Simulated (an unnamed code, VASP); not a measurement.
**AlAs in two plane-wave programs**

Wanted: the spread between two codes on one cell, functional and k mesh. The structure shown is the end of the unnamed-code relaxation below.

Calculated with the unnamed code; plane waves, with VASP 6.6.1 beside it; PBE.

### Step 1. The starting structure

The structure is tetragonal, space group I-4m2 (No. 119). The conventional cell has a = 4.064 Å, b = 4.064 Å, c = 5.671 Å, α = 90.00°, β = 90.00°, γ = 90.00°. Al has 4 As at 2.48 Å nearest. Nearest to As lie 4 Al at 2.48 Å. Farther neighbours are not listed.

As a file:

```cif
data_structure
_symmetry_space_group_name_H-M 'P 1'
_symmetry_Int_Tables_number 1
_cell_length_a 4.0368
_cell_length_b 4.0368
_cell_length_c 4.0636
_cell_angle_alpha 59.780
_cell_angle_beta 59.780
_cell_angle_gamma 60.440
_cell_volume 46.82
loop_
_atom_site_label
_atom_site_type_symbol
_atom_site_fract_x
_atom_site_fract_y
_atom_site_fract_z
_atom_site_occupancy
Al1 Al 0.00000 0.00000 0.00000 1
As2 As 0.75000 0.75000 0.75000 1
```

### Step 2. The unnamed code: relaxation, PBE

The unnamed code runs on its PAW soft_1 files.

This run makes the geometry at which the two programs are then compared.

The input, input.yaml:

```yaml
crystal:
  lattice:
    - [0.0, 2.8640192811, 2.8353790883]
    - [2.8640192811, 0.0, 2.8353790883]
    - [2.8640192811, 2.8640192811, 0.0]
  atoms:
    - { symbol: Al, position: [0.0, 0.0, 0.0] }
    - { symbol: As, position: [0.75, 0.75, 0.75] }
  conventional_axes: [[-1, 1, 1], [1, -1, 1], [1, 1, -1]]
kpoints:
  mp_grid: { grid: [12, 12, 12] }
hamiltonian:
  xc: pbe
  pseudopotentials: { kind: paw, paw: { folder: soft_1 } }
scf:
  occupations: { method: fixed }
output:
  forces: true
  stress: true
  eigenvalues: true
relax:
  adjacent_minimum: "off"
  f_tol: 0.001
  max_steps: 60
  cell: { stress_tol: 0.01, fix: [c, angles] }
```

On the command line:

```console
$ dft run input.yaml --threads 4 --pin off --max-ram 10240MiB --backend cpu --events-out ev --progress --plain --runs-dir out
```

Numbers of over 12 decimals in the logs are rounded to 6 here.

The program printed:

```text
Engine: dft, aarch64-unknown-linux-gnu
Pseudopotentials: kind: paw
Pseudopotential: Al, paw, valence charge 3, recommended cutoff 420 eV (normal), soft_1/Al.paw
Pseudopotential: As, paw, valence charge 15, recommended cutoff 420 eV (normal), soft_1/As.paw
Functional definition: PBE
  parameter kappa = 0.804
  parameter beta = 0.066725
  exchange = pbe_x(kappa = kappa, mu = beta*pi^2/3)
  correlation = pbe_c(beta = beta)
Crystal: 2 atoms, lattice volume = 46.515 Å³
Basis set: ecut = 420 eV, 925 PW (Γ), exchange–correlation on 54×54×60 points (8 copies of the dense FFT grid, shifted against one another)
Bands: 13, of which v1, the nominal top of the filled ones, is band 9 counted from 1 (8 counted from 0)
Symmetry: 8 space group operations
Space group: I-4m2 (ITA 119), of the structure as read, at distance tolerance 3.6e-5 Å
k-points: 163 of 1728 (time reversal used)
Non-local potential: Al, projectors of the file, l = 0: 2, l = 1: 2, l = 2: 1
Non-local potential: As, projectors of the file, l = 0: 2, l = 1: 2, l = 2: 3, l = 3: 1
PAW form: soft (Blöchl's): semilocal exchange-correlation on the pseudo side does not see the compensation charge
PAW one-centre angular grid: Al, 110 points (default); XC on 64 Gauss nodes
PAW one-centre angular grid: As, 590 points (default); XC on 64 Gauss nodes
Initial density: superposition of atomic densities (chi_scale 0.1, normalization cell, long waves kept (reshape's long-wave potential 0.00 eV rms))
Initial wavefunctions: pseudopotential atomic-orbital guess
Functional: x = pbe(κ = 0.804, μ = 0.219515), c = pbe(β = 0.066725)
SCF iter   1: F=—  HF=-5394.744513 eV  |F-HF|=—  |Δ(HF+E_count)|=         —  Δρ=3.55e-2  dr2=6.61e-1  ethr=3.10e-3  ⟨swp⟩=4.6  Hψ=10879  notcnv=0  defer=276
preconditioner: auto → none  [insulator: Δε(μ)=1.779 eV  Ē_g=9.962 eV  n_scr=14 (ndim 8)  ℏωp=15.4 eV  f_vac=0.000  ε∞_Penn≈3.4]
SCF iter   2: F=—  HF=-5394.633432 eV  |F-HF|=—  |Δ(HF+E_count)|=   1.11e-1  Δρ=1.63e-2  dr2=9.24e-2  ethr=3.10e-3  ⟨swp⟩=2.1  Hψ=3841  notcnv=0  defer=293
SCF iter   3: F=—  HF=-5394.625472 eV  |F-HF|=—  |Δ(HF+E_count)|=   7.96e-3  Δρ=4.24e-3  dr2=9.76e-3  ethr=5.13e-4  ⟨swp⟩=3.0  Hψ=3939  notcnv=0  defer=299
SCF iter   4: F=—  HF=-5394.622759 eV  |F-HF|=—  |Δ(HF+E_count)|=   2.71e-3  Δρ=7.87e-4  dr2=1.51e-4  ethr=5.42e-5  ⟨swp⟩=2.0  Hψ=3917  notcnv=0  defer=323
SCF iter   5: F=—  HF=-5394.622807 eV  |F-HF|=—  |Δ(HF+E_count)|=   4.74e-5  Δρ=2.00e-4  dr2=7.39e-6  ethr=8.39e-7  ⟨swp⟩=2.2  Hψ=2908  notcnv=0  defer=325
SCF iter   6: F=—  HF=-5394.622821 eV  |F-HF|=—  |Δ(HF+E_count)|=   1.42e-5  Δρ=2.23e-5  dr2=1.20e-7  ethr=4.10e-8  ⟨swp⟩=2.1  Hψ=2608  notcnv=0
SCF iter   7: F=-5394.622821 eV  HF=-5394.622821 eV  |F-HF|=3.90e-10  |Δ(HF+E_count)|=   1.82e-7  Δρ=1.68e-6  dr2=1.56e-9  ethr=5.56e-10  ⟨swp⟩=6.0  Hψ=11469  notcnv=0
SCF 1 converged in 7 iterations: F = -5394.622821 eV  dr2 = 1.56e-9
  greatest PAW one-centre occupation: 0.999 electrons in one spin orbital (limit 2), on the As atom at site 1 (counted from 0), in its partial waves of l = 2
relax step   1: F+E_penalty+E_count = -5394.62282102 eV  Δ(F+E_penalty+E_count) = +0.000e0 eV  max|allowed force component| = 4.987e-17 eV/Å  Δτ_max = 0.0000 Å  P = +0.693 GPa  Ω = 46.515 Å³  fix = [c, alpha, beta, gamma]  reactions: c +1.052 GPa  (7 SCF iters, dr2 threshold 1.00e-7 eV, accepted)
[...]
relax step   2: F+E_penalty+E_count = -5394.62326986 eV  Δ(F+E_penalty+E_count) = -4.488e-4 eV  max|allowed force component| = 3.545e-17 eV/Å  Δτ_max = 0.0000 Å  P = +0.289 GPa  Ω = 46.785 Å³  energy of the carried Pulay correction = -3.309e-5 eV  fix = [c, alpha, beta, gamma]  reactions: c +0.750 GPa  (4 SCF iters, dr2 threshold 2.00e-7 eV, accepted)
[...]
relax step   3: F+E_penalty+E_count = -5394.62327221 eV  Δ(F+E_penalty+E_count) = -2.350e-6 eV  max|allowed force component| = 5.638e-17 eV/Å  Δτ_max = 0.0000 Å  P = +0.238 GPa  Ω = 46.820 Å³  energy of the carried Pulay correction = -3.738e-5 eV  fix = [c, alpha, beta, gamma]  reactions: c +0.711 GPa  (4 SCF iters, dr2 threshold 8.71e-9 eV, accepted)
[...]
relax step   4: F+E_penalty+E_count = -5394.62331006 eV  Δ(F+E_penalty+E_count) = -3.785e-5 eV  max|allowed force component| = 5.638e-17 eV/Å  Δτ_max = 0.0000 Å  P = +0.239 GPa  Ω = 46.820 Å³  fix = [c, alpha, beta, gamma]  reactions: c +0.712 GPa  stress off target by 2.63e-3 GPa on what of the cell is left free  SCF on the basis re-selected at this cell (its energy is not comparable with the rows above)  (5 SCF iters)
basis re-selected at this cell: Δ(F+E_penalty+E_count) = -3.785e-5 eV, ΔP = +0.001 GPa vs the last step (what re-selecting the basis moved, of the pressure what is left beyond the Pulay correction that the steps carried, after the strain that the cell walked since its last selection, with what the two solves' SCF thresholds leave and, on support functions, any second-order correction that the steps lacked; it is no m [...]
SCF converged after 5 iterations
Free energy (F): -5394.623310 eV
Harris-Foulkes:  -5394.623310 eV  (|F-HF|=9.09e-13)
Internal energy: -5394.623310 eV  (E = F + TS)
E sigma→0 (E₀):  -5394.623310 eV
Fermi energy:    5.814969 eV
--- Per-component energies (eV) ---
  E_band       = -276.506164
  E_kinetic    = 120.046631
  E_local      = -2404.534666  (includes V_loc(G=0)·N_el)
  E_nonlocal   = -383.256249
  E_hartree    = 1304.961743
  E_xc         = -107.932107
  E_vxc        = -102.706993  (∫ρ·V_xc dr)
  E_paw        = -2482.969530  (= ΣΔE_a)
  E_vpaw       = -115.978369  (= ΣTr[D̂ρ^β])
  E_aug_tail   = -0.000007  (compensation charges beyond the density's cutoff)
  E_ewald      = -1440.939125
  E_smearing   = -0.000000  (= −TS)
  E_closure    = 0.000000  (closes the sum)
  Σ components = -5394.623310   (vs F -5394.623310, Δ=0.00e0)
--- Forces (eV/Å), atoms counted from 1 ---
  atom   1  Al    -0.00000000     0.00000000     0.00000000
  atom   2  As     0.00000000    -0.00000000    -0.00000000
  max |Σ_I F_I| component: 1.09e-16 eV/Å
--- Stress (GPa, compression-positive) ---
        0.002631      -0.000000      -0.000000
       -0.000000       0.002631       0.000000
       -0.000000       0.000000       0.712008
  P = ⅓ Tr σ = 0.2391 GPa (2.391 kbar)
--- Band table (eV; the first three rows and the last of 163) ---
  k-point 0: bands = [... 5 lower, -5.9134, 5.7521, 5.7521, 5.8150, 7.5777, 10.0077, 10.0299, 10.0299]
  k-point 1: bands = [... 5 lower, -5.8477, 4.9841, 5.6758, 5.7240, 8.1300, 10.1077, 10.1617, 10.1638]
  k-point 2: bands = [... 5 lower, -5.6571, 3.6990, 5.4892, 5.5502, 8.4357, 10.4428, 10.4444, 10.8371]
  k-point 162: bands = [... 5 lower, -4.0285, 0.5194, 3.6208, 3.6208, 7.2311, 7.9926, 15.8386, 15.8386]
--- Relaxed structure (3 steps of the walk, 3 accepted, 1 SCFs on fresh bases) ---
  F+E_penalty+E_count = -5394.62331006 eV   max|allowed force component| = 5.638e-17 eV/Å   (the final SCF, on the basis selected at the relaxed cell)
  cell:  # Å, volume = 46.8203 Å³
    - [0, 2.873404, 2.8353790883]
    - [2.873404, 0, 2.8353790883]
    - [2.873404, 2.873404, 0]
  atoms:
    - { symbol: Al, position: [0, 0, 0] }
    - { symbol: As, position: [0.750000, 0.750000, 0.750000] }
```

Wall time 9.6 s (4 threads of Arm Neoverse V2, shared host); peak memory 0.44 GiB.

### Step 3. VASP: single point, PBE, pair 1

The same cell, functional and mesh now go to VASP, with its own data sets.

Lines of VASP's logs that name or quote its potential files are left out.

The input, INCAR:

```
SYSTEM = AlAs
PREC = Accurate
ENCUT = 500
EDIFF = 1E-06
NELM = 120
ISMEAR = 0
SIGMA = 0.01
LREAL = .FALSE.
ALGO = Normal
GGA = PE
NBANDS = 10
LORBIT = 11
LWAVE = .FALSE.
LCHARG = .FALSE.
ISIF = 2
LASPH = .TRUE.
GGA_COMPAT = .FALSE.
EFERMI = MIDGAP
KPAR = 2
```

The input, POSCAR:

```
AlAs
1.0
    0.0000000000      2.8734037171      2.8353790883
    2.8734037171      0.0000000000      2.8353790883
    2.8734037171      2.8734037171      0.0000000000
Al As
1 1
Direct
    0.0000000000      0.0000000000      0.0000000000
    0.7500000000      0.7500000000      0.7500000000
```

The input, KPOINTS:

```
Automatic mesh
0
Gamma
12 12 12
0 0 0
```

Potentials, in the order of the species: Al and As (PBE family, release 64).

On the command line:

```console
$ mpirun -np 2 vasp_std
```

The program printed:

```text
[banner, memory and clock lines left out]
running    2 mpi-ranks, on    1 nodes
 distrk:  each k-point on    1 cores,    2 groups
 distr:  one band on    1 cores,    1 groups

 POSCAR found type information on POSCAR AlAs
 POSCAR found :  2 types and       2 ions
 LDA part: xc-table for (Slater+PW92), standard interpolation
 POSCAR, INCAR and KPOINTS ok, starting setup
 FFT: planning ... GRIDC
 FFT: planning ... GRID_SOFT
 FFT: planning ... GRID
 WAVECAR not read
 entering main loop
       N       E                     dE             d eps       ncg     rms          rms(c)
DAV:   1     0.130468967876E+02    0.13047E+02   -0.28675E+03  3292   0.575E+02
DAV:   2    -0.871952507822E+01   -0.21766E+02   -0.20955E+02  4280   0.874E+01
DAV:   3    -0.959668233396E+01   -0.87716E+00   -0.87589E+00  4062   0.182E+01
DAV:   4    -0.960334316912E+01   -0.66608E-02   -0.66604E-02  3866   0.187E+00
DAV:   5    -0.960346577992E+01   -0.12261E-03   -0.12261E-03  3912   0.240E-01    0.313E+00
DAV:   6    -0.941804377819E+01    0.18542E+00   -0.35707E-01  3448   0.230E+00    0.181E+00
DAV:   7    -0.938753899027E+01    0.30505E-01   -0.16528E-01  3828   0.171E+00    0.671E-01
DAV:   8    -0.938811451579E+01   -0.57553E-03   -0.11250E-02  3482   0.529E-01    0.109E-01
DAV:   9    -0.938824034905E+01   -0.12583E-03   -0.40640E-04  3894   0.125E-01    0.640E-02
DAV:  10    -0.938838266022E+01   -0.14231E-03   -0.21254E-04  3584   0.835E-02    0.927E-03
DAV:  11    -0.938838419108E+01   -0.15309E-05   -0.24563E-05  4002   0.208E-02    0.671E-03
DAV:  12    -0.938838416302E+01    0.28065E-07   -0.15674E-06  3484   0.726E-03
   1 F= -.93883842E+01 E0= -.93883842E+01  d E =0.000000E+00
```

OUTCAR, selected parts (step 3):

```text
ion  position               nearest neighbor table
   1  0.000  0.000  0.000-   2 2.48   2 2.48   2 2.48   2 2.48
   2  0.750  0.750  0.750-   1 2.48   1 2.48   1 2.48   1 2.48

  LATTYP: Found a body centered tetragonal cell.
 ALAT       =     4.0636065069
 C/A-ratio  =     1.3954988425

 Subroutine GETGRP returns: Found  8 space group operations
 (whereof  8 operations were pure point group operations)

The static configuration has the point symmetry D_2d.

 Found    163 irreducible k-points:

   k-points           NKPTS =    163   k-points in BZ     NKDIM =    163   number of bands    NBANDS=     10

   dimension x,y,z NGX =    30 NGY =   30 NGZ =   30
   dimension x,y,z NGXF=    60 NGYF=   60 NGZF=   60

   ENCUT  =  500.0 eV  36.75 Ry    6.06 a.u.   7.36  7.36  7.41*2*pi/ulx,y,z

   NELECT =       8.0000    total number of electrons

 k-points in reciprocal lattice and weights: Automatic mesh
   0.00000000  0.00000000  0.00000000       0.001
   0.08333333 -0.00000000  0.00000000       0.005
   0.16666667  0.00000000  0.00000000       0.005
   0.25000000  0.00000000  0.00000000       0.005
   0.33333333  0.00000000  0.00000000       0.005
   0.41666667  0.00000000  0.00000000       0.005
   0.50000000  0.00000000  0.00000000       0.002
   0.08333333  0.08333333  0.00000000       0.001
   0.16666667  0.08333333  0.00000000       0.005
[...]
-0.33333333  0.16666667  0.50000000       0.002
  -0.25000000  0.25000000  0.50000000       0.001

 average (electrostatic) potential at core
       1 -76.4979       2 -49.8532

 E-fermi :   4.3663

 k-point     1 :       0.0000    0.0000    0.0000
  band No.  band energies     occupation
      1      -8.0680      2.00000
      2       3.6001      2.00000
      3       3.6001      2.00000
      4       3.6631      2.00000
      5       5.4293      0.00000
      6       7.8406      0.00000
      7       7.8631      0.00000
      8       7.8631      0.00000
      9      12.3221      0.00000
    ...

 k-point     2 :       0.0833   -0.0000    0.0000
  band No.  band energies     occupation
      1      -8.0022      2.00000
      2       2.8308      2.00000
      3       3.5233      2.00000
      4       3.5716      2.00000
      5       5.9804      0.00000
      6       7.9425      0.00000
      7       7.9954      0.00000
      8       7.9979      0.00000
      9      12.1301      0.00000
    ...

 k-point     3 :       0.1667    0.0000    0.0000
  band No.  band energies     occupation
      1      -7.8109      2.00000
      2       1.5430      2.00000
      3       3.3356      2.00000
      4       3.3967      2.00000
      5       6.2802      0.00000
      6       8.2775      0.00000
      7       8.2792      0.00000
      8       8.6796      0.00000
      9      11.7426      0.00000
    ...

  Total        0.0525930      0.0525930      0.2593816      0.0000000     -0.0000000     -0.0000000
  in kB        1.7997154      1.7997154      8.8759611      0.0000000     -0.0000000     -0.0000000
  external PRESSURE =       4.1584640 kB  Pullay stress =       0.0000000 kB

  energy-cutoff  :      500.00
  volume of cell :       46.82
      direct lattice vectors                 reciprocal lattice vectors
     0.000000000  2.873403717  2.835379088    -0.174009659  0.174009659  0.176343263
     2.873403717  0.000000000  2.835379088     0.174009659 -0.174009659  0.176343263
     2.873403717  2.873403717  0.000000000     0.174009659  0.174009659 -0.176343263

 POSITION                                       TOTAL-FORCE (eV/Angst)
 -----------------------------------------------------------------------------------
      0.00000      0.00000      0.00000        -0.000000     -0.000000     -0.000000
      4.31011      4.31011      4.25307         0.000000      0.000000      0.000000
 -----------------------------------------------------------------------------------
    total drift:                                0.000000      0.000000     -0.000000

  FREE ENERGIE OF THE ION-ELECTRON SYSTEM (eV)
  ---------------------------------------------------
  free  energy   TOTEN  =        -9.3883841630 eV

  energy  without entropy=       -9.3883841630  energy(sigma->0) =       -9.38838416

 total charge
# of ion       s       p       d       tot
------------------------------------------
    1        0.404   0.357   0.000   0.761
    2        1.194   1.661   0.023   2.878
--------------------------------------------------
tot          1.598   2.018   0.023   3.640

[... 3 further parts left out ...]
```

The run ends at a pressure of 0.42 GPa.

### Step 4. Differences

Known differences besides the potentials themselves: fixed occupations in the unnamed code, narrow Gaussian smearing in VASP; the data sets hold 18 valence electrons in the unnamed code (on its PAW soft_1 files) and 8 in VASP; the cutoff is 420 eV in the unnamed code and 500 eV in VASP; the unnamed code's pressure holds a Pulay correction, VASP's none. Total energies have different zeros and are not compared.

Compared:

```tsv
quantity	unnamed code	VASP	difference
pressure (GPa)	0.24	0.42	-0.18
gap on the k mesh (eV)	1.416	1.407	+0.010
```

A gap on the mesh is an upper bound, since the band edges may lie between its points.

### Step 5. The unnamed code: relaxation, PBE

This run makes the geometry at which the two programs are then compared. The cell compared in this pair holds 46.66 Å³, against 46.82 Å³ for the pair before.

The structure compared here is the end of the unnamed-code relaxation.

Edit input.yaml of step 2 so:

```diff
@@ -2,5 +2,5 @@
   lattice:
-    - [0.0, 2.8640192811, 2.8353790883]
-    - [2.8640192811, 0.0, 2.8353790883]
-    - [2.8640192811, 2.8640192811, 0.0]
+    - [0.0, 2.8734037171, 2.8067388955]
+    - [2.8734037171, 0.0, 2.8067388955]
+    - [2.8734037171, 2.8734037171, 0.0]
   atoms:
```

On the command line:

```console
$ dft run input.yaml --threads 4 --pin off --max-ram 10240MiB --backend cpu --events-out ev --progress --plain --runs-dir out
```

The program printed:

```text
[...]
Crystal: 2 atoms, lattice volume = 46.347 Å³
Basis set: ecut = 420 eV, 925 PW (Γ), exchange–correlation on 54×54×60 points (8 copies of the dense FFT grid, shifted against one another)
Bands: 13, of which v1, the nominal top of the filled ones, is band 9 counted from 1 (8 counted from 0)
Symmetry: 8 space group operations
[...]
k-points: 163 of 1728 (time reversal used)
[...]
k-point 162: bands = [... 5 lower, -3.9731, 0.6017, 3.5925, 3.5925, 7.2221, 7.9478, 15.8862, 15.8862]
--- Relaxed structure (3 steps of the walk, 3 accepted, 1 SCFs on fresh bases) ---
[...]
cell:  # Å, volume = 46.6575 Å³
    - [0, 2.883001, 2.8067388955]
    - [2.883001, 0, 2.8067388955]
    - [2.883001, 2.883001, 0]
  atoms:
    - { symbol: Al, position: [0, 0, 0] }
    - { symbol: As, position: [0.750000, 0.750000, 0.750000] }
[key lines of the parts left out:]
SCF converged after 5 iterations
Free energy (F): -5394.620198 eV
Fermi energy:    5.892772 eV
P = ⅓ Tr σ = 0.4642 GPa (4.642 kbar)
```

The job ended after 9.6 s (4 threads of Arm Neoverse V2, shared host; peak memory 0.44 GiB).

### Step 6. VASP: single point, PBE, pair 2

The same cell, functional and mesh now go to VASP, with its own data sets.

INCAR is that of step 3.

The input, POSCAR:

```
AlAs
1.0
    0.0000000000      2.8830006173      2.8067388955
    2.8830006173      0.0000000000      2.8067388955
    2.8830006173      2.8830006173      0.0000000000
Al As
1 1
Direct
    0.0000000000      0.0000000000      0.0000000000
    0.7500000000      0.7500000000      0.7500000000
```

KPOINTS is that of step 3.

On the command line:

```console
$ mpirun -np 2 vasp_std
```

The program printed:

```text
[... set-up lines as in an earlier step ...]
 entering main loop
       N       E                     dE             d eps       ncg     rms          rms(c)
DAV:   1     0.132862756738E+02    0.13286E+02   -0.28931E+03  3268   0.575E+02
DAV:   2    -0.872712602485E+01   -0.22013E+02   -0.21078E+02  4264   0.881E+01
DAV:   3    -0.959481224900E+01   -0.86769E+00   -0.86645E+00  4130   0.183E+01
DAV:   4    -0.960103697230E+01   -0.62247E-02   -0.62243E-02  3860   0.182E+00
[...]
DAV:  10    -0.938510245554E+01   -0.14029E-03   -0.20886E-04  3580   0.829E-02    0.901E-03
DAV:  11    -0.938510405182E+01   -0.15963E-05   -0.24222E-05  4024   0.207E-02    0.679E-03
DAV:  12    -0.938510399467E+01    0.57151E-07   -0.15522E-06  3506   0.718E-03
   1 F= -.93851040E+01 E0= -.93851040E+01  d E =0.000000E+00
```

OUTCAR, selected parts (step 6):

```text
  Total        0.0533748      0.0533748      0.4555739      0.0000000     -0.0000000      0.0000000
  in kB        1.8328418      1.8328418     15.6440049      0.0000000     -0.0000000      0.0000000
  external PRESSURE =       6.4365628 kB  Pullay stress =       0.0000000 kB

 POSITION                                       TOTAL-FORCE (eV/Angst)
 -----------------------------------------------------------------------------------
      0.00000      0.00000      0.00000         0.000000      0.000000      0.000000
      4.32450      4.32450      4.21011        -0.000000     -0.000000     -0.000000
 -----------------------------------------------------------------------------------
    total drift:                                0.000000      0.000000     -0.000000

  FREE ENERGIE OF THE ION-ELECTRON SYSTEM (eV)
  ---------------------------------------------------
  free  energy   TOTEN  =        -9.3851039947 eV

  energy  without entropy=       -9.3851039947  energy(sigma->0) =       -9.38510399

[... 1 part as in an earlier step ...]

[... 2 further parts left out ...]
[key lines of the parts left out:]
E-fermi :   4.3932
```

The run ends at a pressure of 0.64 GPa.

(Part 1 of 2 ends here.)

[Lines on the potential files, build, host, timing and source positions are cut from VASP's logs without a mark.]

[Logs are printed without paths, hosts, clocks, repeated set-up lines and the standing remarks that a program may print on its own settings, such as how far it seeks lower states.]

[Hosts, paths, dates, database ids (printed as entryN), source tags and the programs' standing remarks are cut or masked in the printed files.]

[VASP runs that did not converge can be left out without a line of their own.]
